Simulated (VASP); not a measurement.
# Gap, carriers and strain in K2Se (Fm-3m), part 7 of 8

The runs below take K2Se at its given cell and follow the band edges through several levels. The start is a cell from a database of measured crystal structures.

VASP 6.6.1, plane waves and PAW; the level of theory is named at each step.

So far, least gap on mesh and path (eV): step 3 (bands on a dense mesh, LDA) 1.90; step 5 (bands with spin-orbit coupling, LDA, spin-orbit coupling) 1.81; step 8 (bands on the mesh of the strain series, LDA) 1.90; step 10 (bands of the strained cell, strain hydrostatic -0.5 %, LDA) 1.93.

**13. Strained cell, atoms relaxed, strain along x -0.5 %**

Level of this step: LDA; plane waves and PAW (K_sv, Se) (VASP).

Contents of INCAR:

```
SYSTEM = K2Se
PREC = Accurate
ENCUT = 400
EDIFF = 1E-06
NELM = 100
ISMEAR = 0
SIGMA = 0.02
LREAL = .FALSE.
ALGO = Normal
GGA = CA
NBANDS = 18
LORBIT = 11
LWAVE = .FALSE.
LCHARG = .FALSE.
KPAR = 4
IBRION = 2
NSW = 30
ISIF = 2
EDIFFG = -0.003
```

Contents of POSCAR:

```
K2Se
1.0
    0.0000000000      3.8380000000      3.8380000000
    3.8188100000      0.0000000000      3.8380000000
    3.8188100000      3.8380000000      0.0000000000
K Se
2 1
Direct
    0.2500000000      0.2500000000      0.2500000000
    0.7500000000      0.7500000000      0.7500000000
    0.0000000000      0.0000000000      0.0000000000
```

Contents of KPOINTS:

```
Automatic mesh
0
Gamma
6 6 6
0 0 0
```

The projector-augmented-wave data sets are K_sv and Se (LDA family, release 64).

Command:

```console
> mpirun -np 4 vasp_std
```

Output:

```text
[... set-up lines as in an earlier step ...]
 entering main loop
       N       E                     dE             d eps       ncg     rms          rms(c)
DAV:   1     0.131830325780E+03    0.13183E+03   -0.96103E+03  1080   0.941E+02
DAV:   2     0.830330882332E+00   -0.13100E+03   -0.12818E+03  1178   0.293E+02
DAV:   3    -0.106725864567E+02   -0.11503E+02   -0.11473E+02  1982   0.641E+01
DAV:   4    -0.109209053959E+02   -0.24832E+00   -0.24819E+00  1574   0.898E+00
[...]
DAV:  12    -0.986595831484E+01   -0.19534E-04   -0.82184E-05  1320   0.368E-02    0.489E-02
DAV:  13    -0.986595023947E+01    0.80754E-05   -0.10447E-04  1346   0.362E-02    0.583E-03
DAV:  14    -0.986595020298E+01    0.36492E-07   -0.41821E-06  1272   0.133E-02
   1 F= -.98659502E+01 E0= -.98659502E+01  d E =-.986595E+01
[...]
reached required accuracy - stopping structural energy minimisation
```

The job ended after 16 s (4 MPI ranks of AMD EPYC 7R43, shared host; peak memory 0.66 GiB; 63 s of CPU time).

Parts of OUTCAR (step 13):

```text
  Total       -0.9080015     -0.9814334     -0.9814334      0.0000000      0.0000000      0.0000000
  in kB      -12.9309117    -13.9766615    -13.9766615      0.0000000      0.0000000      0.0000000
  external PRESSURE =     -13.6280782 kB  Pullay stress =       0.0000000 kB

 POSITION                                       TOTAL-FORCE (eV/Angst)
 -----------------------------------------------------------------------------------
      1.90941      1.91900      1.91900        -0.000000     -0.000000     -0.000000
      5.72822      5.75700      5.75700         0.000000      0.000000      0.000000
      0.00000      0.00000      0.00000         0.000000     -0.000000      0.000000
 -----------------------------------------------------------------------------------
    total drift:                                0.000000      0.000000      0.000000

  FREE ENERGIE OF THE ION-ELECTRON SYSTEM (eV)
  ---------------------------------------------------
  free  energy   TOTEN  =        -9.8659502030 eV

  energy  without entropy=       -9.8659502030  energy(sigma->0) =       -9.86595020

[... 1 part as in an earlier step ...]

[... 3 further parts left out ...]
[key lines of the parts left out:]
E-fermi :  -0.7439
```

The run keeps the 16 symmetry operations of its start, so it cannot find a distortion of lower symmetry.

The forces vanish from the start, and no atom moves.

**14. Bands of the strained cell, strain along x -0.5 %**

INCAR: that of step 13 with these lines changed.

```diff
@@ -10,3 +10,3 @@
 GGA = CA
-NBANDS = 18
+NBANDS = 25
 LORBIT = 11
@@ -15,5 +15,2 @@
 KPAR = 4
-IBRION = 2
-NSW = 30
 ISIF = 2
-EDIFFG = -0.003
```

POSCAR is that of step 13.

KPOINTS is that of step 13.

Contents of KPOINTS_OPT:

```
Line mode
16
Line-mode
Reciprocal
  0.00000000   0.00000000   0.00000000 GAMMA
  0.50000000   0.00000000   0.50000000 X

  0.50000000   0.00000000   0.50000000 X
  0.75251888   0.25251888   0.50000000 Y

  0.75251888   0.25251888   0.50000000 Y
  0.75251888   0.37625944   0.37625944 S

  0.75251888   0.37625944   0.37625944 S
  0.00000000   0.00000000   0.00000000 GAMMA

  0.00000000   0.00000000   0.00000000 GAMMA
  0.00000000  -0.50000000  -0.50000000 Z

  0.00000000  -0.50000000  -0.50000000 Z
  0.24748112  -0.37625944  -0.37625944 S1

  0.24748112  -0.37625944  -0.37625944 S1
  0.50000000   0.00000000   0.00000000 N

  0.50000000   0.00000000   0.00000000 N
  0.50000000  -0.25000000   0.25000000 P

  0.50000000  -0.25000000   0.25000000 P
  0.24748112  -0.50000000  -0.25251888 Y1

  0.24748112  -0.50000000  -0.25251888 Y1
  0.00000000  -0.50000000  -0.50000000 Z

  0.50000000   0.00000000   0.50000000 X
  0.50000000  -0.25000000   0.25000000 P
```

Command:

```console
> mpirun -np 4 vasp_std
```

Output:

```text
[... set-up lines as in an earlier step ...]
 entering main loop
       N       E                     dE             d eps       ncg     rms          rms(c)
DAV:   1     0.135455514516E+03    0.13546E+03   -0.90907E+03  1500   0.678E+02
DAV:   2    -0.313523401783E+00   -0.13577E+03   -0.13101E+03  1781   0.235E+02
DAV:   3    -0.106766888990E+02   -0.10363E+02   -0.10306E+02  2767   0.449E+01
DAV:   4    -0.109226231251E+02   -0.24593E+00   -0.24572E+00  2064   0.656E+00
[...]
DAV:  12    -0.986594283931E+01   -0.28499E-04   -0.27240E-04  2029   0.478E-02    0.373E-02
DAV:  13    -0.986595079112E+01   -0.79518E-05   -0.45704E-05  1871   0.172E-02    0.763E-03
DAV:  14    -0.986595014563E+01    0.64548E-06   -0.63848E-06  1862   0.745E-03
   1 F= -.98659501E+01 E0= -.98659501E+01  d E =-.282545E-51
 Start KPOINTS_OPT (optional k-point list driver)
k-point batch [1-30\176]
       N       E                     dE             ncg
DAV:   1    -0.491128615766E+04   -0.17480E+05     1500
DAV:   2    -0.896546252657E+04   -0.40542E+04     1767
DAV:   3    -0.927536256766E+04   -0.30990E+03     2798
DAV:   4    -0.928433387872E+04   -0.89713E+01     2102
DAV:   5    -0.928460600467E+04   -0.27213E+00     2455
DAV:   6    -0.928460839553E+04   -0.23909E-02     2056
DAV:   7    -0.928460843528E+04   -0.39752E-04     2504
DAV:   8    -0.928460843584E+04   -0.55783E-06     1776
[...]
k-point batch [151-176\176]
       N       E                     dE             ncg
DAV:   1    -0.195220121283E+04   -0.19250E+05     1300
DAV:   2    -0.545890155851E+04   -0.35067E+04     1532
DAV:   3    -0.573013594387E+04   -0.27123E+03     2414
DAV:   4    -0.573798796523E+04   -0.78520E+01     1870
DAV:   5    -0.573823261004E+04   -0.24464E+00     2087
DAV:   6    -0.573823729858E+04   -0.46885E-02     1912
DAV:   7    -0.573823734046E+04   -0.41875E-04     2056
DAV:   8    -0.573823734179E+04   -0.13370E-05     1616
DAV:   9    -0.573823734185E+04   -0.56059E-07     1456
```

Wall time 75 s (4 MPI ranks); peak memory 0.83 GiB; 4.9 min of CPU time.

From OUTCAR (step 14):

```text
  Total       -0.9089301     -0.9823676     -0.9823676      0.0000000      0.0000000      0.0000000
  in kB      -12.9441360    -13.9899644    -13.9899644      0.0000000      0.0000000      0.0000000
  external PRESSURE =     -13.6413549 kB  Pullay stress =       0.0000000 kB

 POSITION                                       TOTAL-FORCE (eV/Angst)
 -----------------------------------------------------------------------------------
      1.90941      1.91900      1.91900         0.000000      0.000000      0.000000
      5.72822      5.75700      5.75700        -0.000000     -0.000000     -0.000000
      0.00000      0.00000      0.00000        -0.000000      0.000000      0.000000
 -----------------------------------------------------------------------------------
    total drift:                                0.000000      0.000000      0.000000

  FREE ENERGIE OF THE ION-ELECTRON SYSTEM (eV)
  ---------------------------------------------------
  free  energy   TOTEN  =        -9.8659501456 eV

  energy  without entropy=       -9.8659501456  energy(sigma->0) =       -9.86595015

[... 1 part as in an earlier step ...]

[... 2 further parts left out ...]
[key lines of the parts left out:]
E-fermi :  -0.6396
```

Electronic bands along the path, in eV, zero at the valence-band top; v1 is the highest filled band, c1 the lowest empty one:

```
          point     v3     v2     v1    c1    c2    c3    c4
              Γ  -0.15  -0.15  -0.15  1.91  5.14  5.15  7.15
0.47 of the way  -0.59  -0.08  -0.08  3.18  4.63  5.52  5.99
              X  -0.82   0.00   0.00  3.18  4.75  6.20  6.34
0.47 of the way  -0.72  -0.12  -0.01  3.28  4.90  5.94  6.40
              Y  -0.43  -0.43  -0.03  3.42  5.31  5.37  6.14
0.47 of the way  -0.55  -0.30  -0.02  3.43  5.07  5.67  6.18
              S  -0.61  -0.25  -0.01  3.43  4.93  5.98  6.22
0.47 of the way  -0.57  -0.16  -0.07  3.53  4.90  5.19  6.21
              Γ  -0.15  -0.15  -0.15  1.91  5.14  5.15  7.15
0.47 of the way  -0.59  -0.08  -0.08  3.19  4.66  5.52  5.98
              Z  -0.81  -0.01  -0.01  3.19  4.73  6.21  6.38
0.47 of the way  -0.76  -0.07  -0.01  3.24  4.79  6.23  6.24
             S1  -0.61  -0.25  -0.01  3.43  4.93  5.98  6.22
0.47 of the way  -0.60  -0.22  -0.03  3.88  4.78  5.62  5.63
              N  -0.71  -0.04  -0.04  4.29  4.52  5.35  5.38
0.47 of the way  -0.59  -0.23  -0.02  3.88  4.80  5.56  5.65
              P  -0.43  -0.43  -0.02  3.43  5.34  5.34  6.17
0.47 of the way  -0.61  -0.25  -0.01  3.44  4.96  5.93  6.22
             Y1  -0.43  -0.43  -0.03  3.42  5.31  5.37  6.14
0.47 of the way  -0.69  -0.15  -0.02  3.31  4.91  5.91  6.45
              Z  -0.81  -0.01  -0.01  3.19  4.73  6.21  6.38
      jump to X  -0.82   0.00   0.00  3.18  4.75  6.20  6.34
0.53 of the way  -0.69  -0.15  -0.01  3.31  4.93  5.89  6.42
              P  -0.43  -0.43  -0.02  3.43  5.34  5.34  6.17
```

Of the projections kept (K, Se), the largest for each band there; the rest of the weight can lie on other orbitals:

```
point       v3       v2       v1      c1      c2      c3       c4
    Γ  Se 0.93  Se 0.93  Se 0.93  K 0.51  K 0.94  K 0.94   K 0.71
    X  Se 0.90  Se 0.92  Se 0.92  K 0.91  K 0.91  K 0.99  Se 0.65
    Y  Se 0.91  Se 0.90  Se 0.91  K 0.80  K 0.70  K 0.70   K 0.87
    S  Se 0.90  Se 0.90  Se 0.92  K 0.79  K 0.76  K 0.50   K 0.90
    Γ  Se 0.93  Se 0.93  Se 0.93  K 0.51  K 0.94  K 0.94   K 0.71
    Z  Se 0.90  Se 0.92  Se 0.92  K 0.91  K 0.91  K 1.00  Se 0.65
```

Between step 8 and this run (strain along x -0.5 %) the value for the least gap on mesh and path moves from 1.90 eV to 1.91 eV.

**15. Strained cell, atoms relaxed, strain along x 0.5 %**

INCAR: that of step 14 with these lines changed.

```diff
@@ -10,3 +10,3 @@
 GGA = CA
-NBANDS = 25
+NBANDS = 18
 LORBIT = 11
@@ -15,2 +15,5 @@
 KPAR = 4
+IBRION = 2
+NSW = 30
 ISIF = 2
+EDIFFG = -0.003
```

Contents of POSCAR:

```
K2Se
1.0
    0.0000000000      3.8380000000      3.8380000000
    3.8571900000      0.0000000000      3.8380000000
    3.8571900000      3.8380000000      0.0000000000
K Se
2 1
Direct
    0.2500000000      0.2500000000      0.2500000000
    0.7500000000      0.7500000000      0.7500000000
    0.0000000000      0.0000000000      0.0000000000
```

KPOINTS is that of step 14.

Command:

```console
> mpirun -np 4 vasp_std
```

Output:

```text
[... set-up lines as in an earlier step ...]
 entering main loop
       N       E                     dE             d eps       ncg     rms          rms(c)
DAV:   1     0.133974556023E+03    0.13397E+03   -0.95338E+03  1080   0.938E+02
DAV:   2     0.783957574496E+00   -0.13319E+03   -0.13024E+03  1190   0.294E+02
DAV:   3    -0.106204210299E+02   -0.11404E+02   -0.11371E+02  1928   0.631E+01
DAV:   4    -0.109131174200E+02   -0.29270E+00   -0.29253E+00  1566   0.953E+00
[...]
DAV:  12    -0.985597719861E+01   -0.24373E-04   -0.12569E-04  1278   0.421E-02    0.505E-02
DAV:  13    -0.985596476708E+01    0.12432E-04   -0.10537E-04  1274   0.339E-02    0.595E-03
DAV:  14    -0.985596529744E+01   -0.53036E-06   -0.35327E-06  1142   0.119E-02
   1 F= -.98559653E+01 E0= -.98559653E+01  d E =-.985597E+01
[...]
reached required accuracy - stopping structural energy minimisation
```

Wall time 13 s (4 MPI ranks); peak memory 0.64 GiB; 48 s of CPU time.

From OUTCAR (step 15):

```text
  Total       -1.1180770     -1.0436470     -1.0436470      0.0000000      0.0000000      0.0000000
  in kB      -15.7641780    -14.7147624    -14.7147624      0.0000000      0.0000000      0.0000000
  external PRESSURE =     -15.0645676 kB  Pullay stress =       0.0000000 kB

 POSITION                                       TOTAL-FORCE (eV/Angst)
 -----------------------------------------------------------------------------------
      1.92860      1.91900      1.91900        -0.000000     -0.000000     -0.000000
      5.78579      5.75700      5.75700         0.000000      0.000000      0.000000
      0.00000      0.00000      0.00000         0.000000     -0.000000      0.000000
 -----------------------------------------------------------------------------------
    total drift:                                0.000000      0.000000      0.000000

  FREE ENERGIE OF THE ION-ELECTRON SYSTEM (eV)
  ---------------------------------------------------
  free  energy   TOTEN  =        -9.8559652974 eV

  energy  without entropy=       -9.8559652974  energy(sigma->0) =       -9.85596530

[... 2 parts as in an earlier step ...]

[... 2 further parts left out ...]
[key lines of the parts left out:]
E-fermi :  -0.6863
```

The forces vanish from the start, and no atom moves.

**16. Bands of the strained cell, strain along x 0.5 %**

INCAR: that of step 15 with these lines changed.

```diff
@@ -10,3 +10,3 @@
 GGA = CA
-NBANDS = 18
+NBANDS = 25
 LORBIT = 11
@@ -15,5 +15,2 @@
 KPAR = 4
-IBRION = 2
-NSW = 30
 ISIF = 2
-EDIFFG = -0.003
```

POSCAR is that of step 15.

KPOINTS is that of step 15.

Contents of KPOINTS_OPT:

```
Line mode
16
Line-mode
Reciprocal
  0.00000000   0.00000000   0.00000000 GAMMA
 -0.50000000  -0.50000000   0.00000000 X

 -0.50000000  -0.50000000   0.00000000 X
 -0.74751863  -0.50000000  -0.24751863 Y

 -0.74751863  -0.50000000  -0.24751863 Y
 -0.74751863  -0.37375931  -0.37375931 S

 -0.74751863  -0.37375931  -0.37375931 S
  0.00000000   0.00000000   0.00000000 GAMMA

  0.00000000   0.00000000   0.00000000 GAMMA
  0.00000000   0.50000000   0.50000000 Z

  0.00000000   0.50000000   0.50000000 Z
 -0.25248137   0.37375931   0.37375931 S1

 -0.25248137   0.37375931   0.37375931 S1
 -0.50000000   0.00000000   0.00000000 N

 -0.50000000   0.00000000   0.00000000 N
 -0.50000000  -0.25000000   0.25000000 P

 -0.50000000  -0.25000000   0.25000000 P
 -0.25248137   0.24751863   0.50000000 Y1

 -0.25248137   0.24751863   0.50000000 Y1
  0.00000000   0.50000000   0.50000000 Z

 -0.50000000  -0.50000000   0.00000000 X
 -0.50000000  -0.25000000   0.25000000 P
```

Command:

```console
> mpirun -np 4 vasp_std
```

Output:

```text
[... set-up lines as in an earlier step ...]
 entering main loop
       N       E                     dE             d eps       ncg     rms          rms(c)
DAV:   1     0.137816056108E+03    0.13782E+03   -0.90692E+03  1500   0.675E+02
DAV:   2     0.430138762231E-01   -0.13777E+03   -0.13203E+03  1797   0.237E+02
DAV:   3    -0.106406427441E+02   -0.10684E+02   -0.10623E+02  2752   0.451E+01
DAV:   4    -0.109157912975E+02   -0.27515E+00   -0.27489E+00  2120   0.688E+00
[...]
DAV:  13    -0.985596663832E+01   -0.90295E-05   -0.50394E-05  1835   0.179E-02    0.757E-03
DAV:  14    -0.985596525854E+01    0.13798E-05   -0.10040E-05  1836   0.893E-03    0.318E-03
DAV:  15    -0.985596530381E+01   -0.45271E-07   -0.51346E-07  1374   0.247E-03
   1 F= -.98559653E+01 E0= -.98559653E+01  d E =-.104288E-36
 Start KPOINTS_OPT (optional k-point list driver)
k-point batch [1-30\176]
       N       E                     dE             ncg
DAV:   1    -0.506957369160E+04   -0.18062E+05     1500
DAV:   2    -0.900760104594E+04   -0.39380E+04     1770
DAV:   3    -0.930624848868E+04   -0.29865E+03     2847
DAV:   4    -0.931467297945E+04   -0.84245E+01     2103
DAV:   5    -0.931494015112E+04   -0.26717E+00     2472
DAV:   6    -0.931494288681E+04   -0.27357E-02     2015
DAV:   7    -0.931494292057E+04   -0.33759E-04     2544
DAV:   8    -0.931494292113E+04   -0.56329E-06     1784
[...]
k-point batch [151-176\176]
       N       E                     dE             ncg
DAV:   1    -0.189528777807E+04   -0.19408E+05     1300
DAV:   2    -0.542251263853E+04   -0.35272E+04     1507
DAV:   3    -0.569055820015E+04   -0.26805E+03     2422
DAV:   4    -0.569843504760E+04   -0.78768E+01     1872
DAV:   5    -0.569865918692E+04   -0.22414E+00     2088
DAV:   6    -0.569866462815E+04   -0.54412E-02     1864
DAV:   7    -0.569866468541E+04   -0.57259E-04     2152
DAV:   8    -0.569866468586E+04   -0.44751E-06     1576
```

Run time: 69 s. Hardware: 4 MPI ranks; peak memory 0.8 GiB.

OUTCAR, selected parts (step 16):

```text
  Total       -1.1164964     -1.0420596     -1.0420596      0.0000000      0.0000000      0.0000000
  in kB      -15.7418928    -14.6923813    -14.6923813      0.0000000      0.0000000      0.0000000
  external PRESSURE =     -15.0422184 kB  Pullay stress =       0.0000000 kB

 POSITION                                       TOTAL-FORCE (eV/Angst)
 -----------------------------------------------------------------------------------
      1.92860      1.91900      1.91900         0.000000      0.000000      0.000000
      5.78579      5.75700      5.75700        -0.000000     -0.000000     -0.000000
      0.00000      0.00000      0.00000        -0.000000      0.000000     -0.000000
 -----------------------------------------------------------------------------------
    total drift:                                0.000000      0.000000      0.000000

  FREE ENERGIE OF THE ION-ELECTRON SYSTEM (eV)
  ---------------------------------------------------
  free  energy   TOTEN  =        -9.8559653038 eV

  energy  without entropy=       -9.8559653038  energy(sigma->0) =       -9.85596530

[... 2 parts as in an earlier step ...]

[... 1 further part left out ...]
[key lines of the parts left out:]
E-fermi :  -0.7055
```

The electronic bands at the labelled points (eV, zero at the valence-band top; v1 is the highest filled band, c1 the lowest empty one):

```
          point     v3     v2     v1    c1    c2    c3    c4
              Γ  -0.15  -0.14  -0.14  1.89  5.13  5.15  7.10
0.47 of the way  -0.58  -0.08  -0.08  3.16  4.64  5.51  5.95
              X  -0.80  -0.01  -0.01  3.18  4.72  6.19  6.32
0.47 of the way  -0.71  -0.12  -0.02  3.28  4.85  5.96  6.37
              Y  -0.43  -0.42  -0.03  3.43  5.29  5.35  6.13
0.47 of the way  -0.55  -0.30  -0.02  3.43  5.08  5.59  6.16
              S  -0.60  -0.25   0.00  3.44  4.94  5.88  6.20
0.53 of the way  -0.54  -0.14  -0.08  3.25  5.02  5.15  6.34
              Γ  -0.15  -0.14  -0.14  1.89  5.13  5.15  7.10
0.53 of the way  -0.65  -0.06  -0.06  3.35  4.56  5.62  5.69
              Z  -0.81   0.00   0.00  3.17  4.73  6.18  6.28
0.47 of the way  -0.76  -0.06   0.00  3.23  4.80  6.14  6.20
             S1  -0.60  -0.25   0.00  3.44  4.94  5.88  6.20
0.47 of the way  -0.59  -0.22  -0.02  3.88  4.74  5.57  5.63
              N  -0.70  -0.04  -0.03  4.25  4.50  5.34  5.36
0.47 of the way  -0.59  -0.22  -0.03  3.87  4.76  5.54  5.62
              P  -0.42  -0.42  -0.03  3.42  5.32  5.32  6.10
0.53 of the way  -0.60  -0.25  -0.01  3.43  4.92  5.92  6.20
             Y1  -0.43  -0.42  -0.03  3.43  5.29  5.35  6.13
0.47 of the way  -0.69  -0.15  -0.01  3.31  4.92  5.83  6.40
              Z  -0.81   0.00   0.00  3.17  4.73  6.18  6.28
      jump to X  -0.80  -0.01  -0.01  3.18  4.72  6.19  6.32
0.47 of the way  -0.71  -0.12  -0.02  3.28  4.86  5.93  6.39
              P  -0.42  -0.42  -0.03  3.42  5.32  5.32  6.10
```

Of the projections kept (K, Se), the largest for each band there; the rest of the weight can lie on other orbitals:

```
point       v3       v2       v1      c1      c2      c3       c4
    Γ  Se 0.93  Se 0.93  Se 0.93  K 0.51  K 0.94  K 0.94   K 0.71
    X  Se 0.90  Se 0.92  Se 0.92  K 0.91  K 0.91  K 0.99  Se 0.64
    Y  Se 0.91  Se 0.91  Se 0.92  K 0.79  K 0.70  K 0.69   K 0.86
    S  Se 0.90  Se 0.90  Se 0.92  K 0.78  K 0.75  K 0.50   K 0.90
    Γ  Se 0.93  Se 0.93  Se 0.93  K 0.51  K 0.94  K 0.94   K 0.71
    Z  Se 0.90  Se 0.92  Se 0.92  K 0.91  K 0.91  K 1.00  Se 0.65
```

Between step 8 and this run (strain along x 0.5 %) the value for the least gap on mesh and path moves from 1.90 eV to 1.89 eV.

**17. Deformation of the gap**

This step: gap under strain, LDA; plane waves and PAW (VASP 6.6.1).

The slopes are differences of the gaps above.

Derived from the runs above.

Linear strain along the axis, or along all three, without spin-orbit coupling; gaps are the least on mesh and path; a direction without two finished runs is left out; the two slopes differ by curvature, or where strain splits an edge or moves it to another point. Gap under strain:

```
     strain  gap at -0.5 % (eV)  gap unstrained (eV)  gap at +0.5 % (eV)  slope under compression (eV per unit strain)  slope under tension (eV per unit strain)
hydrostatic               1.934                1.904               1.875                                         -5.98                                      -5.9
    along x                1.91                1.904                1.89                                         -1.18                                     -2.94
```

(Part 7 of 8 ends here.)

[Lines on the potential files, build, host, timing and source positions are cut from VASP's logs without a mark.]

[Logs are printed without paths, hosts, clocks, repeated set-up lines and the standing remarks that a program may print on its own settings, such as how far it seeks lower states.]

[Hosts, paths, dates, database ids (printed as entryN), source tags and the programs' standing remarks are cut or masked in the printed files.]

[In band tables of VASP the shares of atoms and orbitals are scaled to a sum of 1 inside the atoms' spheres.]

[Gaps and slopes under strain along one axis are those of the sampled path and mesh points; where strain splits equal valleys, another of them can be the edge.]
